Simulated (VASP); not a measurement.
# MnRh (Pm-3m) in VASP: a series of runs

Runs on MnRh. Level: PBEsol. Tasks: single point.

Program: VASP 6.6.1. These are calculated values, not measurements. Logs are shortened: lines on timing, memory, paths and dates and some standing lists are left out, and cuts for length are marked.

## 1. The cell of the first run

It takes space group Pm-3m (No. 221, cubic). The conventional cell has a = 2.714 Å, b = 2.714 Å, c = 2.714 Å, α = 90.00°, β = 90.00°, γ = 90.00°. Within 3.1 Å of Mn (site symmetry m-3m) lie 8 Rh at 2.35 Å and 6 Mn at 2.71 Å. Rh (site symmetry m-3m) has 8 Mn at 2.35 Å and 6 Rh at 2.71 Å within 3.1 Å.

## 2. Single point, PBEsol (10.00 Å³/atom)

Input file INCAR:

```
SYSTEM = MnRh
  PREC = Accurate
  ENCUT = 520
  EDIFF = 1E-7
  ISMEAR = 0
  SIGMA = 0.15
  LREAL = .FALSE.
  LASPH = .TRUE.
  NELM = 100
  ALGO = Fast
  ISIF = 2
  LWAVE = .FALSE.
  LCHARG = .FALSE.
  GGA = PS
  NBANDS = 21
```

Input file KPOINTS:

```
Automatic mesh
0
G
  16 16 16
  0 0 0
```

Input file POSCAR:

```
MnRh
1.0
    2.7143271330      0.0000000000      0.0000000000
    0.0000000000      2.7143271330      0.0000000000
    0.0000000000      0.0000000000      2.7143271330
Mn Rh
1 1
Direct
    0.0000000000      0.0000000000      0.0000000000
    0.5000000000      0.5000000000      0.5000000000
```

Potentials or basis: VASP PAW PBE potentials, release 64 (Mn_pv, Rh_pv).

Started as:

```
cat potpaw_PBE.64/Mn_pv/POTCAR potpaw_PBE.64/Rh_pv/POTCAR > POTCAR
mpirun -np 1 vasp_std > vasp.out
```

OUTCAR:

```text
SYSTEM = MnRh
   PREC = Accurate
   ENCUT = 520
   EDIFF = 1E-7
   ISMEAR = 0
   LREAL = .FALSE.
   LASPH = .TRUE.
   NELM = 100
   ISIF = 2
   GGA = PS

 ion  position               nearest neighbor table
   1  0.000  0.000  0.000-   2 2.35   2 2.35   2 2.35   2 2.35   2 2.35   2 2.35   2 2.35   2 2.35

   2  0.500  0.500  0.500-   1 2.35   1 2.35   1 2.35   1 2.35   1 2.35   1 2.35   1 2.35   1 2.35

  LATTYP: Found a simple cubic cell.
 ALAT       =     2.7143271330

  Lattice vectors:

 A1 = (   2.7143271330,   0.0000000000,   0.0000000000)
 A2 = (   0.0000000000,   2.7143271330,   0.0000000000)
 A3 = (   0.0000000000,   0.0000000000,   2.7143271330)

Analysis of symmetry for initial positions (statically):
=====================================================================
 Subroutine PRICEL returns:
 Original cell was already a primitive cell.

 Routine SETGRP: Setting up the symmetry group for a
 simple cubic supercell.

 Subroutine GETGRP returns: Found 48 space group operations
 (whereof 48 operations were pure point group operations)
 out of a pool of 48 trial point group operations.

The static configuration has the point symmetry O_h .

Analysis of symmetry for dynamics (positions and initial velocities):
=====================================================================
 Subroutine PRICEL returns:
 Original cell was already a primitive cell.

 Routine SETGRP: Setting up the symmetry group for a
 simple cubic supercell.

 Subroutine GETGRP returns: Found 48 space group operations
 (whereof 48 operations were pure point group operations)
 out of a pool of 48 trial point group operations.

The dynamic configuration has the point symmetry O_h .

 Subroutine INISYM returns: Found 48 space group operations
 (whereof 48 operations are pure point group operations),
 and found     1 'primitive' translations

----------------------------------------------------------------------------------------

                                     Primitive cell

  volume of cell :      19.9980

  direct lattice vectors                    reciprocal lattice vectors
     2.714327133  0.000000000  0.000000000     0.368415431  0.000000000  0.000000000
     0.000000000  2.714327133  0.000000000     0.000000000  0.368415431  0.000000000
     0.000000000  0.000000000  2.714327133     0.000000000  0.000000000  0.368415431

  length of vectors
     2.714327133  2.714327133  2.714327133     0.368415431  0.368415431  0.368415431

  position of ions in fractional coordinates (direct lattice)
     0.000000000  0.000000000  0.000000000
     0.500000000  0.500000000  0.500000000

  ion indices of the primitive-cell ions
   primitive index   ion index
                 1           1
                 2           2

----------------------------------------------------------------------------------------

 KPOINTS: Automatic mesh

Automatic generation of k-mesh.
 Grid dimensions read from file:
 generate k-points for:   16   16   16

 Generating k-lattice:

  Cartesian coordinates                     Fractional coordinates (reciprocal lattice)
     0.023025964  0.000000000  0.000000000     0.062500000  0.000000000  0.000000000
     0.000000000  0.023025964  0.000000000     0.000000000  0.062500000  0.000000000
     0.000000000  0.000000000  0.023025964     0.000000000  0.000000000  0.062500000

  Length of vectors
     0.023025964  0.023025964  0.023025964

  Shift w.r.t. Gamma in fractional coordinates (k-lattice)
     0.000000000  0.000000000  0.000000000

 Subroutine IBZKPT returns following result:
 ===========================================

 Found    165 irreducible k-points:

 Following reciprocal coordinates:
            Coordinates               Weight
  0.000000  0.000000  0.000000      1.000000
  0.062500  0.000000  0.000000      6.000000
  0.125000  0.000000  0.000000      6.000000
  0.187500  0.000000  0.000000      6.000000
  0.250000  0.000000  0.000000      6.000000
  0.312500  0.000000  0.000000      6.000000
[... 16 lines left out ...]
  0.437500  0.125000  0.000000     24.000000
  0.500000  0.125000  0.000000     12.000000
 [... further k-points ...]
   k-points           NKPTS =    165   k-points in BZ     NKDIM =    165   number of bands    NBANDS=     21
   number of dos      NEDOS =    301   number of ions     NIONS =      2
   total plane-waves  NPLWV =   8000
   dimension x,y,z NGX =    20 NGY =   20 NGZ =   20
   dimension x,y,z NGXF=    40 NGYF=   40 NGZF=   40
   ions per type =               1   1
   NGX,Y,Z   is equivalent  to a cutoff of  12.25, 12.25, 12.25 a.u.
   NGXF,Y,Z  is equivalent  to a cutoff of  24.50, 24.50, 24.50 a.u.
 SYSTEM =  MnRh
   PREC   = accura    normal or accurate (medium, high low for compatibility)
   ISTART =      0    job   : 0-new  1-cont  2-samecut
   ICHARG =      2    charge: 1-file 2-atom 10-const
   ISPIN  =      1    spin polarized calculation?
   LNONCOLLINEAR =      F non collinear calculations
   LSORBIT =      F    spin-orbit coupling
   LASPH  =      T    aspherical Exc in radial PAW
   ENCUT  =  520.0 eV  38.22 Ry    6.18 a.u.   5.05  5.05  5.05*2*pi/ulx,y,z
   NELM   =    100;   NELMIN=  2; NELMDL= -5     # of ELM steps
   EDIFF  = 0.1E-06   stopping-criterion for ELM
   LREAL  =      F    real-space projection
   EDIFFG = 0.1E-05   stopping-criterion for IOM
   NSW    =      0    number of steps for IOM
   IBRION =     -1    ionic relax: 0-MD 1-quasi-New 2-CG
   NFREE  =      0    steps in history (QN), initial steepest desc. (CG)
   ISIF   =      2    stress and relaxation
   ISYM   =      2    0-nonsym 1-usesym 2-fastsym
   POTIM  = 0.5000    time-step for ionic-motion
   TEBEG  =    0.0;   TEEND  =   0.0 temperature during run
   PSTRESS=    0.0 pullay stress
   NELECT =      28.0000    total number of electrons
   NUPDOWN=      -1.0000    fix difference up-down
   EMIN   =  10.00;   EMAX   =-10.00  energy-range for DOS
   EFERMI =   0.00;   METHOD = LEGACY
   ISMEAR =     0;   SIGMA  =   0.15  broadening in eV -4-tet -1-fermi 0-gaus
   EFERMI_NEDOS =   21; number of points for ismear=-14 and -15
   IALGO  =     68    algorithm
   IMIX   =      4    mixing-type and parameters
     AMIX     =   0.40;   BMIX     =  1.00
     AMIX_MAG =   1.60;   BMIX_MAG =  1.00
  volume/ion in A,a.u.               =      10.00        67.48
  Fermi-wavevector in a.u.,A,eV,Ry     =   1.831465  3.460967 45.637539  3.354265
  Thomas-Fermi vector in A             =   2.885714
   LORBIT       =      0    0 simple, 1 ext, 2 COOP (PROOUT), +10 PAW based schemes
   GGA     = PS    functional components
   LHFCALC =     F    Hartree Fock is set to
   AEXX    =    0.0000 exact exchange contribution
   IVDW    =     0    specifies the selected vdW correction
   LEPSILON=     F    determine dielectric tensor
   LRPA    =     F    only Hartree local field effects (RPA)
 non-spin polarized calculation
 RMM-DIIS sequential band-by-band and
 Gauss-broadening in eV      SIGMA  =   0.15
  energy-cutoff  :      520.00
  volume of cell :       20.00
 maximum number of plane-waves:       554
   NGX = 11   NGY = 11   NGZ = 11

 number of electron      28.0000030 magnetization

 Free energy of the ion-electron system (eV)
  ---------------------------------------------------
  ext. energy  EPLUGINS =         0.00000000
  ---------------------------------------------------
  free energy    TOTEN  =       -15.99532336 eV

  energy without entropy =      -15.94650505  energy(sigma->0) =      -15.97091421

 E-fermi :  15.1856     XC(G=0): -15.5142

 val. band max:       15.1791700384   @ k =   0.1875   0.1875   0.0000
 cond. band min:      15.1903581420   @ k =   0.2500   0.2500   0.1875
 fundamental gap:      0.0111881036
 Fermi energy:        15.1856166325

 k-point     1 :       0.0000    0.0000    0.0000
  band No.  band energies     occupation
      1     -33.0879      2.00000
      2     -33.0879      2.00000
      3     -33.0879      2.00000
      4     -31.9062      2.00000
      5     -31.9062      2.00000
      6     -31.9062      2.00000
[... 13 lines left out ...]
     20      26.2628      0.00000
     21      36.1826      0.00000

 k-point     2 :       0.0625    0.0000    0.0000
  band No.  band energies     occupation
      1     -33.0890      2.00000
      2     -33.0796      2.00000
      3     -33.0796      2.00000
      4     -31.9281      2.00000
      5     -31.9134      2.00000
      6     -31.9134      2.00000
[... 13 lines left out ...]
     20      26.5451      0.00000
     21      35.5180      0.00000

 k-point     3 :       0.1250    0.0000    0.0000
  band No.  band energies     occupation
      1     -33.0911      2.00000
      2     -33.0553      2.00000
      3     -33.0553      2.00000
      4     -31.9913      2.00000
      5     -31.9347      2.00000
      6     -31.9347      2.00000
[... 13 lines left out ...]
     20      27.3281      0.00000
     21      34.6633      0.00000

 k-point     4 :       0.1875    0.0000    0.0000
  band No.  band energies     occupation
      1     -33.0914      2.00000
      2     -33.0170      2.00000
      3     -33.0170      2.00000
      4     -32.0882      2.00000
      5     -31.9684      2.00000
      6     -31.9684      2.00000
[... 13 lines left out ...]
     20      28.4769      0.00000
     21      34.0226      0.00000

 k-point     5 :       0.2500    0.0000    0.0000
  band No.  band energies     occupation
      1     -33.0863      2.00000
      2     -32.9683      2.00000
      3     -32.9683      2.00000
      4     -32.2070      2.00000
      5     -32.0117      2.00000
      6     -32.0117      2.00000
[... 13 lines left out ...]
     20      29.8642      0.00000
     21      33.5017      0.00000
[... 382 lines left out ...]
     20      31.7911      0.00000
     21      33.1469      0.00000

 k-point    22 :       0.3750    0.1250    0.0000
  band No.  band energies     occupation
      1     -33.1601      2.00000
      2     -32.9170      2.00000
      3     -32.8538      2.00000
      4     -32.3990      2.00000
      5     -32.1084      2.00000
      6     -32.0624      2.00000
[... 13 lines left out ...]
     20      32.7958      0.00000
     21      33.2918      0.00000

 k-point    23 :       0.4375    0.1250    0.0000
  band No.  band energies     occupation
      1     -33.1239      2.00000
      2     -32.9701      2.00000
      3     -32.8208      2.00000
      4     -32.3990      2.00000
      5     -32.1379      2.00000
      6     -32.1036      2.00000
[... 13 lines left out ...]
     20      32.5495      0.00000
     21      33.9919      0.00000

 k-point    24 :       0.5000    0.1250    0.0000
  band No.  band energies     occupation
      1     -33.0947      2.00000
      2     -33.0078      2.00000
      3     -32.8084      2.00000
      4     -32.3933      2.00000
      5     -32.1490      2.00000
      6     -32.1210      2.00000
[... 13 lines left out ...]
     20      32.4190      0.00000
     21      33.5568      0.00000

 [... further k-points ...]
[... 5 lines left out ...]
  --------------------------------------------------------------------------------------
  -------------------------------------------------------------------------------------
  Total       11.6179799     11.6179799     11.6179799     -0.0000000      0.0000000      0.0000000
  in kB      930.7962837    930.7962837    930.7962837     -0.0000000      0.0000000      0.0000000
  external PRESSURE =     930.7962837 kB  Pullay stress =       0.0000000 kB

 VOLUME and BASIS-vectors are now :
 -----------------------------------------------------------------------------
  energy-cutoff  :      520.00
  volume of cell :       20.00
      direct lattice vectors                 reciprocal lattice vectors
     2.714327133  0.000000000  0.000000000     0.368415431  0.000000000  0.000000000
     0.000000000  2.714327133  0.000000000     0.000000000  0.368415431  0.000000000
     0.000000000  0.000000000  2.714327133     0.000000000  0.000000000  0.368415431

 POSITION                                       TOTAL-FORCE (eV/Angst)
 -----------------------------------------------------------------------------------
      0.00000      0.00000      0.00000         0.000000      0.000000      0.000000
      1.35716      1.35716      1.35716         0.000000      0.000000      0.000000
 -----------------------------------------------------------------------------------
    total drift:                               -0.000000      0.000000     -0.000000

  FREE ENERGIE OF THE ION-ELECTRON SYSTEM (eV)
  ---------------------------------------------------
  free  energy   TOTEN  =       -15.9953233617 eV

  energy  without entropy=      -15.9465050492  energy(sigma->0) =      -15.97091421
```

Run time: 94 s. Hardware: 1 thread of Intel Xeon 8259CL, shared host; peak memory 0.18 GiB.

Results:

| Item | Value |
| --- | --- |
| Free energy | -15.9953 eV |
| Pressure | 93.1 GPa |
| Band gap on the k mesh | zero (bands 14 and 15 overlap by 2.06 eV) |

Levels at points of the mesh, in eV from the Fermi level:
```tsv
k point	band 10	band 11	band 12	band 13	band 14	band 15	band 16	band 17	band 18	band 19
(0.00, 0.00, 0.00)	-3.33	-3.33	-3.33	-0.07	-0.07	1.84	1.84	1.84	11.08	11.08
(0.50, 0.00, 0.00)	-3.54	-3.54	-3.12	-1.70	-1.32	-1.32	-0.25	2.01	2.09	17.43
(0.50, 0.50, 0.00)	-5.44	-0.25	-0.22	0.12	0.74	0.91	0.91	2.43	2.43	11.29
(0.50, 0.50, 0.50)	-3.09	-3.09	-3.09	-0.10	-0.10	0.81	0.81	11.02	11.02	11.02
```

Caveat: the cell stands under pressure; the PAW data sets were made with another functional, which shifts forces and pressure a little; the run has no spin polarisation. Spin polarisation is off, so any magnetic state and its effect on volume and gap are missing.

[end of part 1 of 2]
